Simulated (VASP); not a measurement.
# Which magnetic order does FeSi take?, part 2 of 3

Is FeSi a ferromagnet or an antiferromagnet at this level? The start is a cell from a database of measured crystal structures.

VASP 6.6.1, plane waves and PAW; the level of theory is named at each step.

So far. Step 2 (Magnetic order, 8 atoms, start order ferro): The largest moment at the end is 0.67 μB, and the moments of the cell sum to 2.40 μB.

The database entry behind the starting cell differs from later determinations by our own check (an axis about 1.4 % long against later determinations), so it need not match the best structure at ambient conditions.

## (3) Magnetic order, 8 atoms, start order antiferro

This step: PBE, spin-polarised, from moments of both signs; plane waves and PAW (Fe, Si) (VASP 6.6.1).

Contents of INCAR:

```
SYSTEM = FeSi
PREC = Normal
ENCUT = 350
EDIFF = 1E-06
NELM = 150
ISMEAR = -1
SIGMA = 0.15
LREAL = .FALSE.
ALGO = Normal
GGA = PE
NBANDS = 38
ISPIN = 2
MAGMOM = 2.8 2.8 -2.8 -2.8 0 0 0 0
LASPH = .TRUE.
LMAXMIX = 4
LORBIT = 11
LWAVE = .FALSE.
LCHARG = .TRUE.
KPAR = 4
AMIX = 0.2
BMIX = 1E-04
AMIX_MAG = 0.8
BMIX_MAG = 1E-04
```

Contents of POSCAR:

```
FeSi
1.0
    4.5507000000      0.0000000000      0.0000000000
    0.0000000000      4.5507000000      0.0000000000
    0.0000000000      0.0000000000      4.5507000000
Fe Si
4 4
Direct
    0.1365200000      0.1365200000      0.1365200000
    0.3634800000      0.8634800000      0.6365200000
    0.6365200000      0.3634800000      0.8634800000
    0.8634800000      0.6365200000      0.3634800000
    0.8424000000      0.8424000000      0.8424000000
    0.6576000000      0.1576000000      0.3424000000
    0.3424000000      0.6576000000      0.1576000000
    0.1576000000      0.3424000000      0.6576000000
```

Contents of KPOINTS:

```
Automatic mesh
0
Gamma
10 10 10
0 0 0
```

Potentials, in the order of the species: Fe and Si (PBE family, release 64).

Launch:

```console
> mpirun -np 4 vasp_std
```

The program printed:

```text
[... set-up lines as in an earlier step ...]
 entering main loop
       N       E                     dE             d eps       ncg     rms          rms(c)
DAV:   1     0.274518759803E+03    0.27452E+03   -0.14386E+04 32832   0.998E+02
DAV:   2    -0.434926506762E+02   -0.31801E+03   -0.29675E+03 32838   0.285E+02
DAV:   3    -0.644314954182E+02   -0.20939E+02   -0.19324E+02 38018   0.861E+01
DAV:   4    -0.653061242722E+02   -0.87463E+00   -0.86470E+00 44622   0.165E+01
DAV:   5    -0.653328056314E+02   -0.26681E-01   -0.26666E-01 42176   0.275E+00    0.316E+01
DAV:   6    -0.594951343193E+02    0.58377E+01   -0.34687E+01 50128   0.733E+01    0.129E+01
DAV:   7    -0.587839072439E+02    0.71123E+00   -0.39833E+00 49370   0.269E+01    0.906E+00
DAV:   8    -0.587165384193E+02    0.67369E-01   -0.74438E-01 52364   0.885E+00    0.425E+00
DAV:   9    -0.587208057655E+02   -0.42673E-02   -0.44164E-01 51816   0.776E+00    0.137E+00
DAV:  10    -0.587378576260E+02   -0.17052E-01   -0.65065E-02 46108   0.201E+00    0.943E-01
DAV:  11    -0.587452465476E+02   -0.73889E-02   -0.22432E-02 55098   0.186E+00    0.629E-01
DAV:  12    -0.587499339415E+02   -0.46874E-02   -0.13488E-02 52186   0.151E+00    0.438E-01
DAV:  13    -0.587522900583E+02   -0.23561E-02   -0.51568E-03 53886   0.101E+00    0.274E-01
DAV:  14    -0.587534705119E+02   -0.11805E-02   -0.36009E-03 51858   0.811E-01    0.153E-01
DAV:  15    -0.587541204840E+02   -0.64997E-03   -0.24959E-03 51704   0.622E-01    0.101E-01
DAV:  16    -0.587543724442E+02   -0.25196E-03   -0.91587E-04 53646   0.390E-01    0.703E-02
DAV:  17    -0.587544643505E+02   -0.91906E-04   -0.34441E-04 52082   0.243E-01    0.351E-02
DAV:  18    -0.587545017344E+02   -0.37384E-04   -0.25097E-04 51690   0.208E-01    0.144E-02
DAV:  19    -0.587545145300E+02   -0.12796E-04   -0.74099E-05 50948   0.855E-02    0.617E-03
DAV:  20    -0.587545176510E+02   -0.31210E-05   -0.10354E-05 33314   0.265E-02    0.265E-03
DAV:  21    -0.587545181579E+02   -0.50687E-06   -0.14310E-06 20522   0.978E-03
   1 F= -.58754518E+02 E0= -.58471640E+02  d E =-.565756E+00  mag=     0.0000
```

It took 81 s on 4 MPI ranks of Intel Xeon 6975P-C (Granite Rapids), shared host; peak memory 2.4 GiB; 5.3 min of CPU time.

From OUTCAR (step 3):

```text
 Found    216 irreducible k-points:

   k-points           NKPTS =    216   k-points in BZ     NKDIM =    216   number of bands    NBANDS=     38

   NELECT =      48.0000    total number of electrons

 E-fermi :   8.9706

 spin component 1
 k-point     1 :       0.0000    0.0000    0.0000
  band No.  band energies     occupation
    ...
     20       8.6362      0.90287
     21       8.6362      0.90287
     22       8.6362      0.90285
     23       8.8343      0.71278
     24       8.8343      0.71277
     25       9.4891      0.03058
     26       9.4892      0.03055
     27       9.4894      0.03053
     28      11.5923      0.00000
     29      11.5923      0.00000
    ...

 k-point     2 :       0.1000    0.0000    0.0000
  band No.  band energies     occupation
    ...
     20       8.5467      0.94407
     21       8.5492      0.94320
     22       8.7653      0.79718
     23       8.8143      0.73925
     24       8.8329      0.71463
     25       9.3422      0.07750
     26       9.4627      0.03626
     27       9.6862      0.00841
     28      11.2687      0.00000
     29      11.4331      0.00000
    ...

 k-point     3 :       0.0000    0.1000    0.0000
  band No.  band energies     occupation
    ...
     20       8.5467      0.94407
     21       8.5492      0.94320
     22       8.7653      0.79719
     23       8.8143      0.73925
     24       8.8329      0.71463
     25       9.3422      0.07750
     26       9.4627      0.03626
     27       9.6862      0.00841
     28      11.2687      0.00000
     29      11.4331      0.00000
    ...

 k-point     4 :       0.0000    0.0000    0.1000
  band No.  band energies     occupation
    ...
     20       8.5467      0.94407
     21       8.5492      0.94321
     22       8.7653      0.79718
     23       8.8143      0.73926
     24       8.8329      0.71462
     25       9.3422      0.07750
     26       9.4626      0.03626
     27       9.6862      0.00841
     28      11.2687      0.00000
     29      11.4331      0.00000
    ...

  Total       -7.6712283     -7.6711950     -7.6710483      0.0000000      0.0000000      0.0000000
  in kB     -130.4190018   -130.4184354   -130.4159416      0.0000000      0.0000000      0.0000000
  external PRESSURE =    -130.4177929 kB  Pullay stress =       0.0000000 kB

 POSITION                                       TOTAL-FORCE (eV/Angst)
 -----------------------------------------------------------------------------------
      0.62126      0.62126      0.62126        -0.078855     -0.078855     -0.078854
      1.65409      3.92944      2.89661         0.078855      0.078855     -0.078854
      2.89661      1.65409      3.92944        -0.078855      0.078855      0.078854
      3.92944      2.89661      1.65409         0.078855     -0.078855      0.078854
      3.83351      3.83351      3.83351        -0.082936     -0.082936     -0.082933
      2.99254      0.71719      1.55816         0.082936      0.082936     -0.082933
      1.55816      2.99254      0.71719        -0.082936      0.082936      0.082933
      0.71719      1.55816      2.99254         0.082936     -0.082936      0.082933
 -----------------------------------------------------------------------------------
    total drift:                               -0.000001      0.000000     -0.000000

  FREE ENERGIE OF THE ION-ELECTRON SYSTEM (eV)
  ---------------------------------------------------
  free  energy   TOTEN  =       -58.7545181579 eV

  energy  without entropy=      -58.1887622269  energy(sigma->0) =      -58.47164019

 total charge
# of ion       s       p       d       tot
------------------------------------------
    1        0.410   0.574   6.485   7.469
    2        0.410   0.574   6.485   7.469
    3        0.410   0.574   6.485   7.469
    4        0.410   0.574   6.485   7.469
    5        0.736   0.857   0.000   1.592
    6        0.736   0.857   0.000   1.592
    7        0.736   0.857   0.000   1.592
    8        0.736   0.857   0.000   1.592
--------------------------------------------------
tot          4.584   5.721  25.938  36.243

 magnetization (x)
# of ion       s       p       d       tot
------------------------------------------
    1        0.000   0.000   0.000   0.000
    2        0.000   0.000   0.000   0.000
    3       -0.000  -0.000  -0.000  -0.000
    4       -0.000  -0.000  -0.000  -0.000
    5        0.000   0.000   0.000   0.000
    6        0.000   0.000   0.000   0.000
    7       -0.000  -0.000   0.000  -0.000
    8       -0.000  -0.000   0.000  -0.000
--------------------------------------------------
tot          0.000   0.000   0.000   0.000

[... 7 parts as in an earlier step ...]

[... 5 further parts left out ...]
```

The gap is read on the k-mesh alone, so it is an upper bound where the band edges lie off the mesh. The gap is under twice the smearing width, so the edge states are partly filled and the run can't tell a small gap from a semimetal.

Numbers from this step:

```
electronic cycles              : 21
free energy (TOTEN)            : -58.7545 eV
energy at zero smearing        : -58.4716 eV
Fermi energy                   : 8.971 eV
metallic                       : no
gap on the k-mesh              : 0.1495 eV
least direct gap on the k-mesh : 0.1673 eV
```

The spin moment in the PAW sphere vanishes on all atoms.

Force by atom:

| atom | x (eV/Å) | y (eV/Å) | z (eV/Å) | size |
| --- | --- | --- | --- | --- |
| Fe1 | -0.079 | -0.079 | -0.079 | 0.137 |
| Fe2 | 0.079 | 0.079 | -0.079 | 0.137 |
| Fe3 | -0.079 | 0.079 | 0.079 | 0.137 |
| Fe4 | 0.079 | -0.079 | 0.079 | 0.137 |
| Si5 | -0.083 | -0.083 | -0.083 | 0.144 |
| Si6 | 0.083 | 0.083 | -0.083 | 0.144 |
| Si7 | -0.083 | 0.083 | 0.083 | 0.144 |
| Si8 | 0.083 | -0.083 | 0.083 | 0.144 |

Valence density in the ac plane at fractional y = 0.137, with atoms of Fe and Si within 0.2 Å of it. It is the smooth field of the valence electrons, not physical close to the nuclei.

Values in e/Å³, 14 rows by 14 columns, each cell a mean:
```
0.4 0.5 0.6 0.4 0.3 0.2 0.2 0.2 0.3 0.3 0.3 0.3 0.3 0.3
0.3 0.4 0.4 0.3 0.3 0.2 0.2 0.3 0.3 0.4 0.4 0.3 0.3 0.3
0.3 0.3 0.4 0.3 0.3 0.3 0.2 0.3 0.3 0.3 0.3 0.3 0.3 0.3
0.3 0.3 0.4 0.4 0.4 0.3 0.3 0.3 0.3 0.3 0.3 0.2 0.2 0.2
0.3 0.3 0.4 0.4 0.4 0.3 0.3 0.3 0.3 0.3 0.3 0.2 0.2 0.2
0.2 0.3 0.4 0.4 0.4 0.3 0.3 0.3 0.3 0.3 0.3 0.2 0.2 0.2
0.2 0.3 0.3 0.3 0.3 0.3 0.3 0.4 0.4 0.4 0.3 0.3 0.2 0.2
0.2 0.3 0.3 0.3 0.3 0.3 0.4 0.4 0.4 0.3 0.3 0.3 0.3 0.2
0.3 0.3 0.3 0.3 0.3 0.3 0.4 0.4 0.2 0.0 0.1 0.4 0.4 0.3
0.6 1.0 1.1 0.6 0.4 0.3 0.4 0.4 0.2 0.0 0.2 0.4 0.4 0.4
1.4 3.3 3.8 1.9 0.6 0.3 0.4 0.4 0.3 0.3 0.4 0.4 0.4 0.5
2.6 6.1 7.4 3.9 1.1 0.4 0.3 0.3 0.4 0.4 0.4 0.4 0.4 0.6
2.1 5.0 6.1 3.3 1.0 0.3 0.2 0.3 0.3 0.3 0.3 0.3 0.3 0.5
0.9 2.0 2.6 1.4 0.5 0.2 0.2 0.2 0.3 0.3 0.3 0.3 0.3 0.4
```
Columns run along a (4.6 Å), rows up along c (4.6 Å). Atoms in or near the plane, at fractional coordinates: Fe at (0.14, 0.14), Si at (0.66, 0.34).

The largest moment at the end is 0.00 μB, and the moments of the cell sum to 0.00 μB.

## (4) Magnetic order, 16 atoms, start order antiferro q=(1/2,1/2,1/2)

System of this step: FeSi. The structure is cubic, space group P2_13 (No. 198). The conventional cell has a = 4.551 Å, b = 4.551 Å, c = 4.551 Å, α = 90.00°, β = 90.00°, γ = 90.00°. Fe has 7 Si at 2.32 to 2.55 Å nearest. Nearest to Si lie 7 Fe at 2.32 to 2.55 Å. Farther neighbours are not listed.

INCAR: that of step 3 with these lines changed.

```diff
@@ -10,5 +10,5 @@
 GGA = PE
-NBANDS = 38
+NBANDS = 76
 ISPIN = 2
-MAGMOM = 2.8 2.8 -2.8 -2.8 0 0 0 0
+MAGMOM = 2.8 -2.8 2.8 -2.8 2.8 -2.8 2.8 -2.8 0 0 0 0 0 0 0 0
 LASPH = .TRUE.
@@ -17,3 +17,3 @@
 LWAVE = .FALSE.
-LCHARG = .TRUE.
+LCHARG = .FALSE.
 KPAR = 4
```

Contents of POSCAR:

```
FeSi
1.0
    9.1014000000      0.0000000000      0.0000000000
    4.5507000000      4.5507000000      0.0000000000
    4.5507000000      0.0000000000      4.5507000000
Fe Si
8 8
Direct
    0.9317400000      0.1365200000      0.1365200000
    0.4317400000      0.1365200000      0.1365200000
    0.4317400000      0.8634800000      0.6365200000
    0.9317400000      0.8634800000      0.6365200000
    0.7047800000      0.3634800000      0.8634800000
    0.2047800000      0.3634800000      0.8634800000
    0.9317400000      0.6365200000      0.3634800000
    0.4317400000      0.6365200000      0.3634800000
    0.5788000000      0.8424000000      0.8424000000
    0.0788000000      0.8424000000      0.8424000000
    0.0788000000      0.1576000000      0.3424000000
    0.5788000000      0.1576000000      0.3424000000
    0.7636000000      0.6576000000      0.1576000000
    0.2636000000      0.6576000000      0.1576000000
    0.5788000000      0.3424000000      0.6576000000
    0.0788000000      0.3424000000      0.6576000000
```

Contents of KPOINTS:

```
Automatic mesh
0
Gamma
5 10 10
0 0 0
```

Launch:

```console
> mpirun -np 4 vasp_std
```

The program printed:

```text
[banner, memory and clock lines left out]
running    4 mpi-ranks, on    1 nodes
[...]
LDA part: xc-table for (Slater+PW92), standard interpolation
 POSCAR, INCAR and KPOINTS ok, starting setup
[...]
entering main loop
       N       E                     dE             d eps       ncg     rms          rms(c)
DAV:   1     0.619236167420E+03    0.61924E+03   -0.28077E+04 26144   0.101E+03
DAV:   2    -0.663342826520E+02   -0.68557E+03   -0.63970E+03 26144   0.298E+02
DAV:   3    -0.126894016269E+03   -0.60560E+02   -0.54006E+02 28592   0.104E+02
DAV:   4    -0.130238381318E+03   -0.33444E+01   -0.32783E+01 36160   0.237E+01
[...]
DAV:  19    -0.117508990732E+03   -0.20190E-04   -0.23037E-04 41152   0.868E-02    0.138E-02
DAV:  20    -0.117508998011E+03   -0.72789E-05   -0.52589E-05 27960   0.408E-02    0.627E-03
DAV:  21    -0.117508998792E+03   -0.78031E-06   -0.42977E-06 24864   0.117E-02
   1 F= -.11750900E+03 E0= -.11694325E+03  d E =-.113149E+01  mag=    -0.0000
```

The job ended after 4.3 min (4 MPI ranks; peak memory 3.5 GiB; 17 min of CPU time).

OUTCAR, selected parts (step 4):

```text
  Total      -15.3384125    -15.3384125    -15.3384125      0.0012469      0.0012469      0.0012469
  in kB     -130.3846251   -130.3846251   -130.3846251      0.0105995      0.0105995      0.0105995
  external PRESSURE =    -130.3846251 kB  Pullay stress =       0.0000000 kB

 POSITION                                       TOTAL-FORCE (eV/Angst)
 -----------------------------------------------------------------------------------
      9.72266      0.62126      0.62126        -0.079000     -0.079000     -0.079000
      5.17196      0.62126      0.62126        -0.079000     -0.079000     -0.079000
     10.75549      3.92944      2.89661         0.078932      0.078981     -0.078937
     15.30619      3.92944      2.89661         0.078932      0.078981     -0.078937
     11.99801      1.65409      3.92944        -0.078937      0.078932      0.078981
      7.44731      1.65409      3.92944        -0.078937      0.078932      0.078981
     13.03084      2.89661      1.65409         0.078981     -0.078937      0.078932
      8.48014      2.89661      1.65409         0.078981     -0.078937      0.078932
     12.93491      3.83351      3.83351        -0.082919     -0.082919     -0.082919
      8.38421      3.83351      3.83351        -0.082919     -0.082919     -0.082919
      2.99254      0.71719      1.55816         0.083002      0.082976     -0.083034
      7.54324      0.71719      1.55816         0.083002      0.082976     -0.083034
     10.65956      2.99254      0.71719        -0.083034      0.083002      0.082976
      6.10886      2.99254      0.71719        -0.083034      0.083002      0.082976
      9.81859      1.55816      2.99254         0.082976     -0.083034      0.083002
      5.26789      1.55816      2.99254         0.082976     -0.083034      0.083002
 -----------------------------------------------------------------------------------
    total drift:                                0.000401      0.000290      0.000286

  FREE ENERGIE OF THE ION-ELECTRON SYSTEM (eV)
  ---------------------------------------------------
  free  energy   TOTEN  =      -117.5089987917 eV

  energy  without entropy=     -116.3775089940  energy(sigma->0) =     -116.94325389

 magnetization (x)
# of ion       s       p       d       tot
------------------------------------------
    1        0.000   0.000   0.000   0.000
    2       -0.000  -0.000  -0.000  -0.000
    3        0.000   0.000   0.000   0.000
    4       -0.000  -0.000  -0.000  -0.000
    5        0.000   0.000   0.000   0.000
    6       -0.000  -0.000  -0.000  -0.000
    7        0.000   0.000   0.000   0.000
    8       -0.000  -0.000  -0.000  -0.000
    9       -0.000   0.000   0.000  -0.000
   10        0.000  -0.000   0.000   0.000
   11        0.000   0.000   0.000   0.000
   12       -0.000  -0.000   0.000  -0.000
   13        0.000   0.000   0.000   0.000
[...]
--------------------------------------------------
tot          0.000   0.000   0.000   0.000

[... 3 further parts left out ...]
[key lines of the parts left out:]
E-fermi :   8.9707
```

The spin moment in the PAW sphere vanishes on all atoms.

The largest moment at the end is 0.00 μB, and the moments of the cell sum to 0.00 μB.

(Part 2 of 3 ends here.)

[Lines on the potential files, build, host, timing and source positions are cut from VASP's logs without a mark.]

[Logs are printed without paths, hosts, clocks, repeated set-up lines and the standing remarks that a program may print on its own settings, such as how far it seeks lower states.]

[Hosts, paths, dates, database ids (printed as entryN), source tags and the programs' standing remarks are cut or masked in the printed files.]

[Runs that stopped without an error message from VASP are left out.]

[In band tables of VASP the shares of atoms and orbitals are scaled to a sum of 1 inside the atoms' spheres.]
